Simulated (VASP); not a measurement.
# Lattice of CaMoO4 (powellite) across functionals and dispersion corrections, part 2 of 4

Which functional gives the lattice of CaMoO4 (powellite) as experiment finds it, and is a dearer one worth its cost? The start is a cell from a database of measured crystal structures.

VASP 6.6.1, plane waves and PAW; the level of theory is named at each step.

So far: Starting point; Relaxation with LDA.

## (2) Relaxation with LDA (continued)

Level of this step: LDA; plane waves and PAW (Ca_sv, Mo_sv, O) (VASP).

The steps of the relaxation (22 of 34):

| step | energy less that of the first step (eV) | largest force (eV/Å) | pressure (GPa) | volume (Å³) |
| --- | --- | --- | --- | --- |
| 1 | 0.0000 | 0.2424 | -3.91 | 155.92 |
| 3 | -0.0908 | 0.7248 | 1.60 | 149.57 |
| 4 | -0.1438 | 0.1804 | 0.54 | 147.52 |
| 6 | -0.1457 | 0.1252 | 0.34 | 147.09 |
| 7 | -0.1483 | 0.1150 | -0.02 | 147.39 |
| 9 | -0.1532 | 0.0932 | -0.54 | 147.92 |
| 10 | -0.1570 | 0.1255 | -0.01 | 147.75 |
| 12 | -0.1576 | 0.1878 | 0.33 | 147.66 |
| 14 | -0.1621 | 0.1685 | 0.15 | 147.64 |
| 15 | -0.1659 | 0.1422 | -0.13 | 147.62 |
| 17 | -0.1665 | 0.1321 | -0.28 | 147.60 |
| 18 | -0.1684 | 0.0673 | -0.47 | 147.47 |
| 20 | -0.1695 | 0.0492 | -0.77 | 147.23 |
| 21 | -0.1707 | 0.0298 | -0.39 | 146.84 |
| 23 | -0.1712 | 0.0174 | 0.01 | 146.44 |
| 25 | -0.1712 | 0.0174 | -0.05 | 146.47 |
| 26 | -0.1712 | 0.0156 | 0.00 | 146.47 |
| 28 | -0.1713 | 0.0183 | 0.01 | 146.50 |
| 29 | -0.1713 | 0.0116 | -0.07 | 146.53 |
| 31 | -0.1714 | 0.0110 | -0.16 | 146.57 |
| 32 | -0.1714 | 0.0084 | -0.17 | 146.56 |
| 34 | -0.1715 | 0.0082 | -0.08 | 146.46 |

| conventional cell, symmetrised | before | after | change |
| --- | --- | --- | --- |
| a (Å) | 5.224 | 5.144 | -1.5 % |
| b (Å) | 5.224 | 5.144 | -1.5 % |
| c (Å) | 11.428 | 11.069 | -3.1 % |
| volume (Å³/atom) | 12.99 | 12.20 | -6.1 % |

The atoms that moved most (Å, as changes of fractional coordinates times the final cell):

| atom | dx | dy | dz | length |
| --- | --- | --- | --- | --- |
| O7 | -0.054 | 0.007 | 0.034 | 0.064 |
| O11 | 0.054 | -0.007 | -0.034 | 0.064 |
| O6 | 0.007 | 0.054 | 0.034 | 0.064 |
| O10 | -0.007 | -0.054 | -0.034 | 0.064 |
| O8 | -0.007 | -0.054 | 0.034 | 0.064 |
| O12 | 0.007 | 0.054 | -0.034 | 0.064 |
| O5 | 0.054 | -0.007 | 0.034 | 0.064 |
| O9 | -0.054 | 0.007 | -0.034 | 0.064 |

The relaxed structure:

```cif
data_structure
_symmetry_space_group_name_H-M 'P 1'
_symmetry_Int_Tables_number 1
_cell_length_a 5.1442
_cell_length_b 5.1442
_cell_length_c 6.6227
_cell_angle_alpha 112.854
_cell_angle_beta 112.854
_cell_angle_gamma 90.000
_cell_volume 146.46
loop_
_atom_site_label
_atom_site_type_symbol
_atom_site_fract_x
_atom_site_fract_y
_atom_site_fract_z
_atom_site_occupancy
Ca1 Ca 0.75000 0.25000 0.50000 1
Ca2 Ca 0.00000 0.00000 0.00000 1
Mo3 Mo 0.25000 0.75000 0.50000 1
Mo4 Mo 0.50000 0.50000 0.00000 1
O5 O 0.00396 0.90451 0.32513 1
O6 O 0.65451 0.57117 0.82513 1
O7 O 0.32117 0.42061 0.32513 1
O8 O 0.17061 0.25396 0.82513 1
O9 O 0.74604 0.34549 0.17487 1
O10 O 0.09549 0.67883 0.67487 1
O11 O 0.42883 0.82939 0.17487 1
O12 O 0.57939 0.99604 0.67487 1
```

A gap read on the k-mesh alone can miss the band edges.

This step gave:

| Property | Result |
| --- | --- |
| electrons | 96 |
| bands | 60 |
| irreducible k points | 14 |
| symmetry operations | 8 |
| free energy (TOTEN) | -105.9955 eV |
| Fermi energy | 3.952 eV |
| pressure | -0.07864 GPa |
| metallic | no |
| valence top at k | 0, 0, 0 |
| conduction bottom at k | 0, 0, 0 |
| least direct gap at k | 0, 0, 0 |
| SCF cycles over all ionic steps | 219 |
| gap on the k-mesh | 3.311 eV |
| least direct gap on the k-mesh | 3.311 eV |

It ends with a largest force of 0.008 eV/Å and a pressure of -0.08 GPa. The volume lies -6.1 % from that of the database's start, which holds the thermal and zero-point expansion of its experiment. LDA is known to overbind. The conventional cell has a = 5.144 and c = 11.069 Å.

## (3) Relaxation with PBEsol

This step: PBEsol; plane waves and PAW (Ca_sv, Mo_sv, O) (VASP 6.6.1).

PBEsol restores the gradient expansion of exchange and is tuned for the cells of solids.

File INCAR:

```
SYSTEM = CaMoO4
PREC = Accurate
ENCUT = 560
EDIFF = 1E-06
NELM = 100
ISMEAR = -1
SIGMA = 0.05
LREAL = .FALSE.
ALGO = Normal
GGA = PS
NBANDS = 60
LASPH = .TRUE.
LORBIT = 11
LWAVE = .FALSE.
LCHARG = .FALSE.
KPAR = 8
IBRION = 2
NSW = 60
ISIF = 3
EDIFFG = -0.01
```

File POSCAR:

```
CaMoO4
1.0
   -5.2236000000      0.0000000000      0.0000000000
    0.0000000000      5.2236000000      0.0000000000
    2.6118000000     -2.6118000000     -5.7142500000
Ca Mo O
2 2 8
Direct
    0.7500000000      0.2500000000      0.5000000000
    0.0000000000      0.0000000000      0.0000000000
    0.2500000000      0.7500000000      0.5000000000
    0.5000000000      0.5000000000      0.0000000000
    0.0175400000      0.9089600000      0.3312000000
    0.6589600000      0.5636600000      0.8312000000
    0.3136600000      0.4222400000      0.3312000000
    0.1722400000      0.2675400000      0.8312000000
    0.7324600000      0.3410400000      0.1688000000
    0.0910400000      0.6863400000      0.6688000000
    0.4363400000      0.8277600000      0.1688000000
    0.5777600000      0.9824600000      0.6688000000
```

File KPOINTS:

```
Automatic mesh
0
Gamma
4 4 4
0 0 0
```

Potentials, in the order of the species: Ca_sv, Mo_sv and O (PBE family, release 64).

Command:

```console
$ mpirun -np 8 vasp_std
```

What it wrote:

```text
[banner, memory and clock lines left out]
running    8 mpi-ranks, on    1 nodes
 distrk:  each k-point on    1 cores,    8 groups
 distr:  one band on    1 cores,    1 groups

 POSCAR found type information on POSCAR CaMoO
 POSCAR found :  3 types and      12 ions
 [... a notice as in an earlier step ...]

 [... a notice as in an earlier step ...]

 LDA part: xc-table for (Slater+PW92), standard interpolation
 POSCAR, INCAR and KPOINTS ok, starting setup
 FFT: planning ... GRIDC
 FFT: planning ... GRID_SOFT
 FFT: planning ... GRID
 WAVECAR not read
 entering main loop
       N       E                     dE             d eps       ncg     rms          rms(c)
DAV:   1     0.107674588826E+04    0.10767E+04   -0.56480E+04  1680   0.171E+03
DAV:   2    -0.416247185418E+02   -0.11184E+04   -0.10868E+04  2040   0.478E+02
DAV:   3    -0.119392314584E+03   -0.77768E+02   -0.77301E+02  2192   0.132E+02
DAV:   4    -0.121841197404E+03   -0.24489E+01   -0.24420E+01  2592   0.206E+01
DAV:   5    -0.121936935185E+03   -0.95738E-01   -0.95695E-01  2392   0.317E+00    0.906E+01
DAV:   6    -0.102487150874E+03    0.19450E+02   -0.13690E+02  1968   0.556E+01    0.158E+01
DAV:   7    -0.101423829166E+03    0.10633E+01   -0.38327E+01  1916   0.303E+01    0.251E+01
DAV:   8    -0.100457893607E+03    0.96594E+00   -0.30073E+00  1964   0.106E+01    0.197E+00
DAV:   9    -0.100465313220E+03   -0.74196E-02   -0.23346E-01  2232   0.215E+00    0.117E+00
DAV:  10    -0.100462583629E+03    0.27296E-02   -0.35504E-02  2380   0.120E+00    0.297E-01
DAV:  11    -0.100462628987E+03   -0.45359E-04   -0.72805E-03  2192   0.402E-01    0.137E-01
DAV:  12    -0.100462767866E+03   -0.13888E-03   -0.79873E-04  2200   0.168E-01    0.102E-01
DAV:  13    -0.100462760207E+03    0.76590E-05   -0.11532E-04  2128   0.567E-02    0.205E-02
DAV:  14    -0.100462762228E+03   -0.20215E-05   -0.14242E-05  1952   0.186E-02    0.115E-02
DAV:  15    -0.100462760983E+03    0.12452E-05   -0.55761E-06  1552   0.131E-02    0.368E-03
DAV:  16    -0.100462761080E+03   -0.97196E-07   -0.60750E-07  1040   0.419E-03
   1 F= -.10046276E+03 E0= -.10046276E+03  d E =-.100463E+03
 curvature:   0.00 expect dE= 0.000E+00 dE for cont linesearch  0.000E+00
 trial: gam= 0.00000 g(F)=  0.404E-01 g(S)=  0.109E-02 ort = 0.000E+00 (trialstep = 0.100E+01)
 search vector abs. value=  0.415E-01
 bond charge predicted
       N       E                     dE             d eps       ncg     rms          rms(c)
DAV:   1    -0.100445015156E+03    0.17746E-01   -0.10958E+01  1688   0.147E+01    0.405E+00
DAV:   2    -0.100456733458E+03   -0.11718E-01   -0.18205E-01  1956   0.209E+00    0.261E+00
DAV:   3    -0.100455852507E+03    0.88095E-03   -0.19152E-02  2004   0.909E-01    0.537E-01
DAV:   4    -0.100453951452E+03    0.19011E-02   -0.67421E-03  1928   0.525E-01    0.223E-01
DAV:   5    -0.100453886226E+03    0.65226E-04   -0.46897E-04  2068   0.119E-01    0.392E-02
DAV:   6    -0.100453874138E+03    0.12088E-04   -0.37391E-05  2220   0.299E-02    0.162E-02
DAV:   7    -0.100453870630E+03    0.35084E-05   -0.79816E-06  1944   0.160E-02    0.278E-03
DAV:   8    -0.100453870634E+03   -0.45820E-08   -0.99358E-07  1204   0.531E-03
   2 F= -.10045387E+03 E0= -.10045387E+03  d E =0.889045E-02
[... from here on, the cycles between the ionic steps are left out ...]
   3 F= -.10047115E+03 E0= -.10047115E+03  d E =-.839167E-02
   4 F= -.10048007E+03 E0= -.10048007E+03  d E =-.892140E-02
   5 F= -.10048079E+03 E0= -.10048079E+03  d E =-.963722E-02
   6 F= -.10048079E+03 E0= -.10048079E+03  d E =-.963913E-02
   7 F= -.10048172E+03 E0= -.10048172E+03  d E =-.924076E-03
   8 F= -.10048373E+03 E0= -.10048373E+03  d E =-.293957E-02
   9 F= -.10048431E+03 E0= -.10048431E+03  d E =-.352179E-02
  10 F= -.10048464E+03 E0= -.10048464E+03  d E =-.385226E-02
  11 F= -.10048278E+03 E0= -.10048278E+03  d E =0.185920E-02
  12 F= -.10048478E+03 E0= -.10048478E+03  d E =-.131278E-03
 curvature:  -0.30 expect dE=-0.197E-04 dE for cont linesearch -0.584E-12
 trial: gam= 0.06796 g(F)=  0.450E-04 g(S)=  0.210E-04 ort =-0.570E-07 (trialstep = 0.126E+01)
 search vector abs. value=  0.736E-04
 bond charge predicted
       N       E                     dE             d eps       ncg     rms          rms(c)
DAV:   1    -0.100485014919E+03   -0.23948E-03   -0.30469E-02  1680   0.874E-01    0.140E-01
DAV:   2    -0.100484867498E+03    0.14742E-03   -0.89489E-04  1808   0.166E-01    0.571E-02
DAV:   3    -0.100484841324E+03    0.26174E-04   -0.10911E-04  2012   0.450E-02    0.215E-02
DAV:   4    -0.100484836305E+03    0.50187E-05   -0.20907E-05  2216   0.308E-02    0.319E-02
DAV:   5    -0.100484837486E+03   -0.11812E-05   -0.59920E-06  2336   0.119E-02    0.103E-02
DAV:   6    -0.100484838129E+03   -0.64246E-06   -0.21998E-06  1184   0.604E-03
  13 F= -.10048484E+03 E0= -.10048484E+03  d E =-.627160E-04
 trial-energy change:   -0.000063  1 .order   -0.000064   -0.000083   -0.000044
 step:   2.6900(harm=  2.6900)  dis= 0.00139  next Energy=  -100.484864 (dE=-0.887E-04)
 reached required accuracy - stopping structural energy minimisation
```

Elapsed: 3.5 min, on 8 MPI ranks of Intel Xeon 6975P-C (Granite Rapids), shared host; peak memory 3.2 GiB; 24 min of CPU time.

Parts of OUTCAR (step 3):

```text
 Found     14 irreducible k-points:

   NELECT =      96.0000    total number of electrons

 E-fermi :   3.6338

 k-point     1 :       0.0000    0.0000    0.0000
  band No.  band energies     occupation
    ...
     44       1.3569      2.00000
     45       1.8540      2.00000
     46       2.1743      2.00000
     47       2.5202      2.00000
     48       2.5202      2.00000
     49       5.8777      0.00000
     50       6.2916      0.00000
     51       6.6010      0.00000
     52       6.6733      0.00000
     53       8.0725      0.00000
    ...

 k-point     2 :       0.2500    0.0000    0.0000
  band No.  band energies     occupation
    ...
     44       1.6588      2.00000
     45       1.7910      2.00000
     46       2.1666      2.00000
     47       2.3253      2.00000
     48       2.3608      2.00000
     49       6.0352      0.00000
     50       6.3639      0.00000
     51       6.5335      0.00000
     52       6.6747      0.00000
     53       7.9934      0.00000
    ...

  Total       -0.0216694     -0.0216694      0.0046071      0.0000000      0.0000000      0.0000000
  in kB       -0.2263581     -0.2263581      0.0481259      0.0000000      0.0000000      0.0000000
  external PRESSURE =      -0.1348634 kB  Pullay stress =       0.0000000 kB

  energy-cutoff  :      560.00
  volume of cell :      153.38
      direct lattice vectors                 reciprocal lattice vectors
    -5.210896819  0.000000002  0.000000000    -0.191905546  0.000000000 -0.088518267
     0.000000002  5.210896819 -0.000000000     0.000000000  0.191905546 -0.088518267
     2.605448409 -2.605448411 -5.648551637    -0.000000000 -0.000000000 -0.177036533

 POSITION                                       TOTAL-FORCE (eV/Angst)
 -----------------------------------------------------------------------------------
     -2.60545      0.00000     -2.82428        -0.000000     -0.000000     -0.000000
     -0.00000     -0.00000     -0.00000        -0.000000     -0.000000     -0.000000
      0.00000      2.60545     -2.82428        -0.000000     -0.000000     -0.000000
     -2.60545      2.60545     -0.00000        -0.000000     -0.000000     -0.000000
      0.79188      3.87036     -1.85413         0.004948      0.000654     -0.005260
     -1.26491      0.79188     -4.67840        -0.000654      0.004948     -0.005260
     -0.79188      1.34053     -1.85413        -0.004948     -0.000654     -0.005260
      1.26491     -0.79188     -4.67840         0.000654     -0.004948     -0.005260
     -3.39733      1.34053     -0.97015        -0.004948     -0.000654      0.005260
      1.26491      1.81357     -3.79442         0.000654     -0.004948      0.005260
     -1.81357      3.87036     -0.97015         0.004948      0.000654      0.005260
     -1.26491      3.39733     -3.79442        -0.000654      0.004948      0.005260
 -----------------------------------------------------------------------------------
    total drift:                               -0.000000     -0.000000     -0.000000

  FREE ENERGIE OF THE ION-ELECTRON SYSTEM (eV)
  ---------------------------------------------------
  free  energy   TOTEN  =      -100.4848381286 eV

  energy  without entropy=     -100.4848381285  energy(sigma->0) =     -100.48483813

 total charge
# of ion       s       p       d       tot
------------------------------------------
    1        2.023   5.863   0.227   8.113
    2        2.023   5.863   0.227   8.113
    3        2.461   6.359   4.024  12.844
    4        2.461   6.359   4.024  12.844
    5        1.575   3.447   0.000   5.022
    6        1.575   3.447   0.000   5.022
    7        1.575   3.447   0.000   5.022
    8        1.575   3.447   0.000   5.022
    9        1.575   3.447   0.000   5.022
   10        1.575   3.447   0.000   5.022
   11        1.575   3.447   0.000   5.022
   12        1.575   3.447   0.000   5.022
--------------------------------------------------
tot         21.564  52.022   8.503  82.089

[... 9 parts as in an earlier step ...]

[... 5 further parts left out ...]
```

CONTCAR:

```
CaMoO4
   1.00000000000000
    -5.2108968194646366    0.0000000017336059    0.0000000000000000
     0.0000000017336059    5.2108968194646366   -0.0000000000000000
     2.6054484088655157   -2.6054484105991209   -5.6485516371980049
  Ca              Mo              O
     2     2     8
Direct
     0.7500000000000000    0.2500000000000000    0.5000000000000000
     0.0000000000000000    0.0000000000000000    0.0000000000000000
     0.2500000000000000    0.7500000000000000    0.5000000000000000
     0.5000000000000000    0.5000000000000000    0.0000000000000000
     0.0121581705903564    0.9068684802019455    0.3282485723935764
     0.6568684802019455    0.5660904018032130    0.8282485723935763
     0.3160904018032130    0.4213800921916310    0.3282485723935764
     0.1713800921916309    0.2621581705903563    0.8282485723935763
     0.7378418294096435    0.3431315197980545    0.1717514276064236
     0.0931315197980544    0.6839095981967870    0.6717514276064237
     0.4339095981967870    0.8286199078083692    0.1717514276064236
     0.5786199078083691    0.9878418294096435    0.6717514276064237
```

The PAW data sets were made with PBE, which is usual practice but a small mismatch for other functionals.

Relaxation path:

| step | energy less that of the first step (eV) | largest force (eV/Å) | pressure (GPa) | volume (Å³) |
| --- | --- | --- | --- | --- |
| 1 | 0.0000 | 0.3235 | 0.18 | 155.92 |
| 2 | 0.0089 | 0.4173 | -3.00 | 156.26 |
| 3 | -0.0084 | 0.0332 | -1.15 | 156.06 |
| 4 | -0.0173 | 0.0439 | -0.29 | 154.31 |
| 5 | -0.0180 | 0.0502 | 0.07 | 153.64 |
| 6 | -0.0180 | 0.0497 | 0.04 | 153.69 |
| 7 | -0.0190 | 0.0432 | 0.05 | 153.65 |
| 8 | -0.0210 | 0.0299 | 0.10 | 153.53 |
| 9 | -0.0216 | 0.0537 | 0.18 | 153.30 |
| 10 | -0.0219 | 0.0395 | 0.15 | 153.38 |
| 11 | -0.0200 | 0.1346 | -0.80 | 153.74 |
| 12 | -0.0220 | 0.0108 | -0.04 | 153.45 |
| 13 | -0.0221 | 0.0073 | -0.01 | 153.38 |

| conventional cell, symmetrised | before | after | change |
| --- | --- | --- | --- |
| a (Å) | 5.224 | 5.211 | -0.2 % |
| b (Å) | 5.224 | 5.211 | -0.2 % |
| c (Å) | 11.428 | 11.297 | -1.1 % |
| volume (Å³/atom) | 12.99 | 12.78 | -1.6 % |

The atoms that moved most (Å, as changes of fractional coordinates times the final cell):

| atom | dx | dy | dz | length |
| --- | --- | --- | --- | --- |
| O11 | 0.020 | -0.003 | -0.017 | 0.027 |
| O9 | -0.020 | 0.003 | -0.017 | 0.027 |
| O12 | 0.003 | 0.020 | -0.017 | 0.027 |
| O5 | 0.020 | -0.003 | 0.017 | 0.027 |
| O7 | -0.020 | 0.003 | 0.017 | 0.027 |
| O8 | -0.003 | -0.020 | 0.017 | 0.027 |
| O6 | 0.003 | 0.020 | 0.017 | 0.027 |
| O10 | -0.003 | -0.020 | -0.017 | 0.027 |

The relaxed structure:

```xyz
12
Lattice="-5.2109 0.0000 0.0000 0.0000 5.2109 0.0000 2.6054 -2.6054 -5.6486" Properties=species:S:1:pos:R:3 pbc="T T T"
Ca   -2.6054    0.0000   -2.8243
Ca    0.0000    0.0000    0.0000
Mo    0.0000    2.6054   -2.8243
Mo   -2.6054    2.6054    0.0000
O     0.7919    3.8704   -1.8541
O    -1.2649    0.7919   -4.6784
O    -0.7919    1.3405   -1.8541
O     1.2649   -0.7919   -4.6784
O    -3.3973    1.3405   -0.9701
O     1.2649    1.8136   -3.7944
O    -1.8136    3.8704   -0.9701
O    -1.2649    3.3973   -3.7944
```

Numbers from this step:

- free energy (TOTEN): -100.4848 eV
- Fermi energy: 3.634 eV
- pressure: -0.01349 GPa
- SCF cycles over all ionic steps: 104
- gap on the k-mesh: 3.357 eV
- least direct gap on the k-mesh: 3.357 eV

It ends at 12.78 Å³/atom, -1.6 % from the start, with -0.01 GPa left. The conventional cell has a = 5.211 and c = 11.297 Å.

(Part 2 of 4 ends here.)

[Lines on the potential files, build, host, timing and source positions are cut from VASP's logs without a mark.]

[Logs are printed without paths, hosts, clocks, repeated set-up lines and the standing remarks that a program may print on its own settings, such as how far it seeks lower states.]

[Hosts, paths, dates, database ids (printed as entryN), source tags and the programs' standing remarks are cut or masked in the printed files.]

[A measured line is paired with the nearest computed mode of its activity, which favours agreement.]

[In band tables of VASP the shares of atoms and orbitals are scaled to a sum of 1 inside the atoms' spheres.]
